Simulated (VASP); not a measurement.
# K3BrCl2 (P-3m1) in VASP: a series of runs, part 2 of 2

VASP 6.6.1. The steps go on from the part before.

## (3) Single point, PBEsol

This run uses another cell than the first one, of 30.98 Å³/atom.

File INCAR:

```
PREC = Accurate ; ENCUT = 520
EDIFF = 1E-6 ; ISMEAR = 0
SIGMA = 0.01 ; LREAL = F
LASPH = T ; NELM = 80
ALGO = Normal ; ISIF = 2
LWAVE = F ; LCHARG = T
GGA = PS ; LELF = T
LVHAR = T ; NBANDS = 33
```

File KPOINTS:

```
regular mesh
0
Gamma
  6 6 2
```

File POSCAR:

```
K3BrCl2
1.0
    4.4397587523      0.0000000000      0.0000000000
   -2.2198793762      3.8449435499      0.0000000000
    0.0000000000      0.0000000000     10.8905406301
K Br Cl
3 1 2
Direct
    0.0000000000      0.0000000000      0.5000000000
    0.3333333333      0.6666666667      0.1769820000
    0.6666666667      0.3333333333      0.8230180000
    0.0000000000      0.0000000000      0.0000000000
    0.3333333333      0.6666666667      0.6616930000
    0.6666666667      0.3333333333      0.3383070000
```

Potentials or basis: VASP PAW PBE potentials, release 64 (K_sv, Br, Cl).

Command:

```bash
$ cat potpaw_PBE.64/K_sv/POTCAR potpaw_PBE.64/Br/POTCAR potpaw_PBE.64/Cl/POTCAR > POTCAR
$ mpirun -np 1 vasp_std > vasp.out
```

OUTCAR:

```text
PREC = Accurate
   ENCUT = 520
   EDIFF = 1E-6
   ISMEAR = 0
   LREAL = F
   LASPH = T
   NELM = 80
   ISIF = 2
   GGA = PS

 ion  position               nearest neighbor table
   1  0.000  0.000  0.500-   5 3.11   6 3.11   6 3.11   5 3.11   6 3.11   5 3.11
   2  0.333  0.667  0.177-   6 3.11   6 3.11   6 3.11   4 3.21   4 3.21   4 3.21
   3  0.667  0.333  0.823-   5 3.11   5 3.11   5 3.11   4 3.21   4 3.21   4 3.21
   4  0.000  0.000  0.000-   2 3.21   3 3.21   3 3.21   2 3.21   3 3.21   2 3.21
   5  0.333  0.667  0.662-   3 3.11   3 3.11   3 3.11   1 3.11   1 3.11   1 3.11
   6  0.667  0.333  0.338-   2 3.11   2 3.11   2 3.11   1 3.11   1 3.11   1 3.11

  LATTYP: Found a hexagonal cell.
 ALAT       =     4.4397587523
 C/A-ratio  =     2.4529577479

  Lattice vectors:

 A1 = (   4.4397587523,   0.0000000000,   0.0000000000)
 A2 = (  -2.2198793762,   3.8449435499,   0.0000000000)
 A3 = (   0.0000000000,   0.0000000000,  10.8905406301)

Analysis of symmetry for initial positions (statically):
=====================================================================
 Subroutine PRICEL returns:
 Original cell was already a primitive cell.

 Routine SETGRP: Setting up the symmetry group for a
 hexagonal supercell.

 Subroutine GETGRP returns: Found 12 space group operations
 (whereof 12 operations were pure point group operations)
 out of a pool of 24 trial point group operations.

The static configuration has the point symmetry D_3d.

Analysis of symmetry for dynamics (positions and initial velocities):
=====================================================================
 Subroutine PRICEL returns:
 Original cell was already a primitive cell.

 Routine SETGRP: Setting up the symmetry group for a
 hexagonal supercell.

 Subroutine GETGRP returns: Found 12 space group operations
 (whereof 12 operations were pure point group operations)
 out of a pool of 24 trial point group operations.

[... 119 lines left out ...]
  Fermi-wavevector in a.u.,A,eV,Ry     =   1.042451  1.969947 14.785507  1.086704
  Thomas-Fermi vector in A             =   2.177117
   LORBIT       =      0    0 simple, 1 ext, 2 COOP (PROOUT), +10 PAW based schemes
   GGA     = PS    functional components
   LHFCALC =     F    Hartree Fock is set to
   AEXX    =    0.0000 exact exchange contribution
   IVDW    =     0    specifies the selected vdW correction
   LEPSILON=     F    determine dielectric tensor
   LRPA    =     F    only Hartree local field effects (RPA)
 non-spin polarized calculation
 Gauss-broadening in eV      SIGMA  =   0.01
  energy-cutoff  :      520.00
  volume of cell :      185.91
 maximum number of plane-waves:      5032
 NGX is ok and might be reduce to    36
   NGX = 17   NGY = 17   NGZ = 41

 number of electron      48.0000001 magnetization

 Free energy of the ion-electron system (eV)
  ---------------------------------------------------
  ext. energy  EPLUGINS =         0.00000000
  ---------------------------------------------------
  free energy    TOTEN  =       -20.47755657 eV

  energy without entropy =      -20.47755657  energy(sigma->0) =      -20.47755657

 E-fermi :  -1.2786     XC(G=0):  -7.8956

 val. band max:       -1.3746738270   @ k =   0.0000   0.0000   0.0000
 cond. band min:       3.2624976219   @ k =   0.0000   0.0000   0.0000
 fundamental gap:      4.6371714489
 Fermi energy:        -1.2786039733

 k-point     1 :       0.0000    0.0000    0.0000
  band No.  band energies     occupation
      1     -28.8062      2.00000
      2     -28.7654      2.00000
      3     -28.7623      2.00000
      4     -14.1207      2.00000
      5     -14.0510      2.00000
      6     -13.8044      2.00000
[... 493 lines left out ...]
     32       7.7415      0.00000
     33       7.9788      0.00000

------------------------ aborting loop because EDIFF is reached ----------------------------------------

  FORCE on cell =-STRESS in cart. coord.  units (eV):
  Direction    XX          YY          ZZ          XY          YZ          ZX
  --------------------------------------------------------------------------------------
  -------------------------------------------------------------------------------------
  Total        0.7151515      0.7151514      0.7279557     -0.0000000      0.0000000     -0.0000000
  in kB        6.1632508      6.1632498      6.2735991     -0.0000000      0.0000000     -0.0000000
  external PRESSURE =       6.2000332 kB  Pullay stress =       0.0000000 kB

 VOLUME and BASIS-vectors are now :
 -----------------------------------------------------------------------------
  energy-cutoff  :      520.00
  volume of cell :      185.91
      direct lattice vectors                 reciprocal lattice vectors
     4.439758752  0.000000000  0.000000000     0.225237464  0.130040921  0.000000000
    -2.219879376  3.844943550  0.000000000     0.000000000  0.260081842  0.000000000
     0.000000000  0.000000000 10.890540630     0.000000000  0.000000000  0.091822806

 POSITION                                       TOTAL-FORCE (eV/Angst)
 -----------------------------------------------------------------------------------
      0.00000      0.00000      5.44527        -0.000000      0.000000      0.000000
     -0.00000      2.56330      1.92743         0.000000      0.000000      0.017978
      2.21988      1.28165      8.96311        -0.000000      0.000000     -0.017978
      0.00000      0.00000      0.00000        -0.000000      0.000000      0.000000
     -0.00000      2.56330      7.20619         0.000000      0.000000     -0.006864
      2.21988      1.28165      3.68435         0.000000      0.000000      0.006864
 -----------------------------------------------------------------------------------
    total drift:                                0.000000     -0.000000      0.000000

  FREE ENERGIE OF THE ION-ELECTRON SYSTEM (eV)
  ---------------------------------------------------
  free  energy   TOTEN  =       -20.4775565685 eV

  energy  without entropy=      -20.4775565685  energy(sigma->0) =      -20.47755657
```

OSZICAR:

```text
N       E                     dE             d eps       ncg     rms          rms(c)
DAV:   1     0.362249905228E+03    0.36225E+03   -0.21519E+04   924   0.128E+03
DAV:   2     0.816151284664E+01   -0.35409E+03   -0.33837E+03  1194   0.336E+02
DAV:   3    -0.203415585126E+02   -0.28503E+02   -0.28399E+02  1400   0.804E+01
DAV:   4    -0.210805319379E+02   -0.73897E+00   -0.73724E+00  1384   0.137E+01
DAV:   5    -0.211162605673E+02   -0.35729E-01   -0.35725E-01  1344   0.207E+00    0.603E+00
DAV:   6    -0.204838939065E+02    0.63237E+00   -0.11913E+00  1110   0.401E+00    0.473E+00
DAV:   7    -0.204473385949E+02    0.36555E-01   -0.42870E-01  1175   0.247E+00    0.259E+00
DAV:   8    -0.204754923914E+02   -0.28154E-01   -0.90980E-02  1336   0.139E+00    0.453E-01
DAV:   9    -0.204755045370E+02   -0.12146E-04   -0.75006E-03  1176   0.357E-01    0.178E-01
DAV:  10    -0.204775210370E+02   -0.20165E-02   -0.25365E-03  1120   0.251E-01    0.393E-02
DAV:  11    -0.204775361772E+02   -0.15140E-04   -0.12057E-04  1360   0.438E-02    0.237E-02
DAV:  12    -0.204775537640E+02   -0.17587E-04   -0.59041E-05  1128   0.312E-02    0.116E-02
DAV:  13    -0.204775547785E+02   -0.10145E-05   -0.50794E-06  1280   0.101E-02    0.289E-03
DAV:  14    -0.204775564836E+02   -0.17051E-05   -0.11720E-06  1024   0.498E-03    0.247E-03
DAV:  15    -0.204775565685E+02   -0.84942E-07   -0.46607E-07   816   0.325E-03
   1 F= -.20477557E+02 E0= -.20477557E+02  d E =-.129457E-43
```

stdout:

```text
POSCAR found type information on POSCAR K BrCl
 POSCAR found :  3 types and       6 ions
 scaLAPACK will be used
 -----------------------------------------------------------------------------
|                                                                             |
|                                                                             |
|     You enforced a specific xc type in the INCAR file but a different       |
|     I HOPE YOU KNOW WHAT YOU ARE DOING!                                     |
|                                                                             |
 -----------------------------------------------------------------------------

 LDA part: xc-table for (Slater+PW92), standard interpolation
 POSCAR, INCAR and KPOINTS ok, starting setup
 FFT: planning ... GRIDC
 FFT: planning ... GRID_SOFT
 FFT: planning ... GRID
 WAVECAR not read
 entering main loop
```

It took 3 min on 1 thread of Intel Xeon 8481C, shared host; peak memory 0.35 GiB.

What came out:

```yaml
Free_energy: -20.4776 eV
Pressure: 0.6 GPa
Largest_force: 0.018 eV/Å
Band_gap_on_the_k_mesh: 4.64 eV
```

Forces in eV/Å, atoms in the order of the input:
```
K    0.000  0.000  0.000
K    0.000  0.000  0.018
K    0.000  0.000 -0.018
Br   0.000  0.000  0.000
Cl   0.000  0.000 -0.007
Cl   0.000  0.000  0.007
```

Caveat: the PAW data sets were made with another functional, which shifts forces and pressure a little.
